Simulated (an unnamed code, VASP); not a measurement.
# Cross-check of CdTe between VASP and the unnamed code, part 2 of 2

One calculation is typed for both programs; each brings its own data sets. How far apart do they land? The structure shown is the end of the unnamed-code relaxation below.

VASP 6.6.1 and the unnamed code.

So far: Set-up; the unnamed code: relaxation, HSE06.

### 3. VASP: single point, HSE06

Level of this step: HSE06; plane waves and PAW (Cd, Te) (VASP).

The same cell, functional, mesh and smearing now go to VASP, with its own data sets.

Lines of VASP's logs that name or quote its potential files are left out.

The run reads the wave functions of an earlier VASP run, which isn't shown here.

INCAR reads:

```
SYSTEM = CdTe
PREC = Accurate
ENCUT = 400
EDIFF = 1E-06
NELM = 100
ISMEAR = 0
SIGMA = 0.02
LREAL = .FALSE.
ALGO = Normal
LHFCALC = .TRUE.
AEXX = 0.25
GGA = PE
HFSCREEN = 0.208
LASPH = .TRUE.
NBANDS = 15
PRECFOCK = Fast
LORBIT = 11
LWAVE = .FALSE.
LCHARG = .FALSE.
KPAR = 16
ISIF = 2
```

POSCAR reads:

```
CdTe
1.0
    0.0000000000      3.2818974546      3.2818974546
    3.2818974546      0.0000000000      3.2818974546
    3.2818974546      3.2818974546      0.0000000000
Cd Te
1 1
Direct
    0.0000000000      0.0000000000      0.0000000000
    0.2500000000      0.2500000000      0.2500000000
```

KPOINTS reads:

```
Automatic mesh
0
Gamma
6 6 6
0 0 0
```

Potentials, in the order of the species: Cd and Te (PBE family, release 64).

Command:

```
$ mpirun -np 16 vasp_std
```

Numbers of over 12 decimals in the logs are rounded to 6 here.

The program printed:

```text
[banner, memory and clock lines left out]
running   16 mpi-ranks, on    1 nodes
 distrk:  each k-point on    1 cores,   16 groups
 distr:  one band on    1 cores,    1 groups

 POSCAR found type information on POSCAR CdTe
 POSCAR found :  2 types and       2 ions
|                                                                             |
|           W    W    AA    RRRRR   N    N  II  N    N   GGGG   !!!           |
|           W    W   A  A   R    R  NN   N  II  NN   N  G    G  !!!           |
|           W    W  A    A  R    R  N N  N  II  N N  N  G       !!!           |
|           W WW W  AAAAAA  RRRRR   N  N N  II  N  N N  G  GGG   !            |
|           WW  WW  A    A  R   R   N   NN  II  N   NN  G    G                |
|           W    W  A    A  R    R  N    N  II  N    N   GGGG   !!!           |
|                                                                             |
|     For optimal performance we recommend to set                             |
|       NCORE = 2 up to number-of-cores-per-socket                            |
|     NCORE specifies how many cores store one orbital (NPAR=cpu/NCORE).      |
|     This setting can greatly improve the performance of VASP for DFT.       |
|     The default, NCORE=1 might be grossly inefficient on modern             |
|     multi-core architectures or massively parallel machines. Do your        |
|     Unfortunately you need to use the default for GW and RPA                |
|     calculations (for HF NCORE is supported but not extensively tested      |
|     yet).                                                                   |
|                                                                             |

 LDA part: xc-table for (Slater+PW92), standard interpolation
 found WAVECAR, reading the header
 POSCAR, INCAR and KPOINTS ok, starting setup
 FFT: planning ... GRIDC
 FFT: planning ... GRID_SOFT
 FFT: planning ... GRID
 reading WAVECAR
 the WAVECAR file was read successfully
 initial charge from wavefunction
 entering main loop
       N       E                     dE             d eps       ncg     rms          rms(c)
DAV:   1    -0.602860240585E+01   -0.60286E+01   -0.11329E+00   480   0.806E+00    0.930E+00
DAV:   2    -0.603566168936E+01   -0.70593E-02   -0.50305E-02   557   0.253E+00    0.608E+00
DAV:   3    -0.603462040060E+01    0.10413E-02   -0.35306E-03   684   0.676E-01    0.374E+00
DAV:   4    -0.603431000742E+01    0.31039E-03   -0.34790E-04   578   0.179E-01    0.223E+00
DAV:   5    -0.603423505511E+01    0.74952E-04   -0.85842E-05   564   0.721E-02    0.134E+00
DAV:   6    -0.603421805428E+01    0.17001E-04   -0.18246E-05   557   0.346E-02    0.805E-01
DAV:   7    -0.603421396851E+01    0.40858E-05   -0.25827E-06   523   0.149E-02    0.483E-01
DAV:   8    -0.603421312100E+01    0.84751E-06   -0.90835E-07   408   0.868E-03
   1 F= -.60342131E+01 E0= -.60342131E+01  d E =-.824472E-13
```

From OUTCAR (step 3):

```text
ion  position               nearest neighbor table
   1  0.000  0.000  0.000-   2 2.84   2 2.84   2 2.84   2 2.84
   2  0.250  0.250  0.250-   1 2.84   1 2.84   1 2.84   1 2.84

  LATTYP: Found a face centered cubic cell.
 ALAT       =     6.5637949092

 Subroutine GETGRP returns: Found 24 space group operations
 (whereof 24 operations were pure point group operations)

The static configuration has the point symmetry T_d .

 Found     16 irreducible k-points:

   k-points           NKPTS =     16   k-points in BZ     NKDIM =    216   number of bands    NBANDS=     15

   dimension x,y,z NGX =    30 NGY =   30 NGZ =   30
   dimension x,y,z NGXF=    60 NGYF=   60 NGZF=   60

   ENCUT  =  400.0 eV  29.40 Ry    5.42 a.u.   7.57  7.57  7.57*2*pi/ulx,y,z

   NELECT =      18.0000    total number of electrons

 k-points in reciprocal lattice and weights: Automatic mesh
   0.00000000  0.00000000  0.00000000       0.005
   0.16666667  0.00000000  0.00000000       0.037
   0.33333333  0.00000000  0.00000000       0.037
   0.50000000  0.00000000  0.00000000       0.019
   0.16666667  0.16666667  0.00000000       0.028
   0.33333333  0.16666667  0.00000000       0.111
   0.50000000  0.16666667  0.00000000       0.111
  -0.33333333  0.16666667  0.00000000       0.111
  -0.16666667  0.16666667  0.00000000       0.056
[...]
-0.33333333  0.33333333  0.16666667       0.111
  -0.33333333  0.50000000  0.16666667       0.056

  exchange ACFDT corr.  =         0.00000000  see jH, gK, PRB 81, 115126

 average (electrostatic) potential at core
       1 -32.9076       2 -87.7706

 E-fermi :   1.5976

 k-point     1 :       0.0000    0.0000    0.0000
  band No.  band energies     occupation
    ...
      5      -7.7294      2.00000
      6      -7.7294      2.00000
      7       1.5052      2.00000
      8       1.5052      2.00000
      9       1.5052      2.00000
     10       2.9244      0.00000
     11       6.9942      0.00000
     12       6.9942      0.00000
     13       6.9942      0.00000
     14       9.9315      0.00000
    ...

 k-point     2 :       0.1667    0.0000    0.0000
  band No.  band energies     occupation
    ...
      5      -7.7308      2.00000
      6      -7.7308      2.00000
      7      -0.2026      2.00000
      8       1.2821      2.00000
      9       1.2821      2.00000
     10       4.0238      0.00000
     11       7.0522      0.00000
     12       7.3383      0.00000
     13       7.3383      0.00000
     14      10.8716      0.00000
    ...

 k-point     3 :       0.3333    0.0000    0.0000
  band No.  band energies     occupation
    ...
      5      -7.7276      2.00000
      6      -7.5637      2.00000
      7      -2.1467      2.00000
      8       0.9008      2.00000
      9       0.9008      2.00000
     10       4.1775      0.00000
     11       7.6151      0.00000
     12       7.6151      0.00000
     13       8.5866      0.00000
     14      10.4966      0.00000
    ...

  Total       -0.1623393     -0.1623393     -0.1623393      0.0000000      0.0000000      0.0000000
  in kB       -3.6789944     -3.6789944     -3.6789944      0.0000000      0.0000000      0.0000000
  external PRESSURE =      -3.6789944 kB  Pullay stress =       0.0000000 kB

  energy-cutoff  :      400.00
  volume of cell :       70.70
      direct lattice vectors                 reciprocal lattice vectors
     0.000000000  3.281897455  3.281897455    -0.152350891  0.152350891  0.152350891
     3.281897455  0.000000000  3.281897455     0.152350891 -0.152350891  0.152350891
     3.281897455  3.281897455  0.000000000     0.152350891  0.152350891 -0.152350891

 POSITION                                       TOTAL-FORCE (eV/Angst)
 -----------------------------------------------------------------------------------
      0.00000      0.00000      0.00000         0.000000      0.000000      0.000000
      1.64095      1.64095      1.64095        -0.000000     -0.000000     -0.000000
 -----------------------------------------------------------------------------------
    total drift:                                0.000005      0.000012     -0.000001

  FREE ENERGIE OF THE ION-ELECTRON SYSTEM (eV)
  ---------------------------------------------------
  free  energy   TOTEN  =        -6.0342131210 eV

  energy  without entropy=       -6.0342131210  energy(sigma->0) =       -6.03421312

 total charge
# of ion       s       p       d       tot
------------------------------------------
    1        0.435   0.292   9.572  10.299
    2        1.309   2.210   0.018   3.538
--------------------------------------------------
tot          1.744   2.502   9.590  13.836

[... 3 further parts left out ...]
```

The run ends at a pressure of -0.37 GPa.

### 4. Side by side

Known differences besides the potentials themselves: exact exchange at q = 0 is treated differently, which shows on coarse meshes; VASP keeps PBE cores, the unnamed code makes them for the functional; the data sets hold 36 valence electrons in the unnamed code (on its default PAW (the set named soft_2) files) and 18 in VASP; the cutoff is 420 eV in the unnamed code and 400 eV in VASP; the unnamed code's pressure holds a Pulay correction, VASP's none; VASP takes a coarser grid for exact exchange (PRECFOCK = Fast). Total energies have different zeros and are not compared.

Both answers:

```csv
quantity,unnamed code,VASP,difference
pressure (GPa),0.00,-0.37,+0.37
gap on the k mesh (eV),1.505,1.419,+0.086
```

A gap on the mesh is an upper bound, since the band edges may lie between its points.

### 5. What came out

- difference in gap on the k mesh (single point, HSE06): 0.086 eV

**Reading.** The difference in gap on the k mesh is 0.086 eV (single point, HSE06), beyond the 0.08 eV picked in this series as the mark of a large difference. The data sets hold unlike numbers of valence electrons (36 in the unnamed code and 18 in VASP), so part of the differences may come from the potentials. What causes the difference of the single point, HSE06 pair stays open here. 1 further pair of this series is not shown here. Such differences can come from data sets, numerical settings and the points named under the comparisons, not from the functional's error against experiment.

[Lines on the potential files, build, host, timing and source positions are cut from VASP's logs without a mark.]

[Logs are printed without paths, hosts, clocks, repeated set-up lines and the standing remarks that a program may print on its own settings, such as how far it seeks lower states.]

[Hosts, paths, dates, database ids (printed as entryN), source tags and the programs' standing remarks are cut or masked in the printed files.]

[VASP runs that did not converge can be left out without a line of their own.]
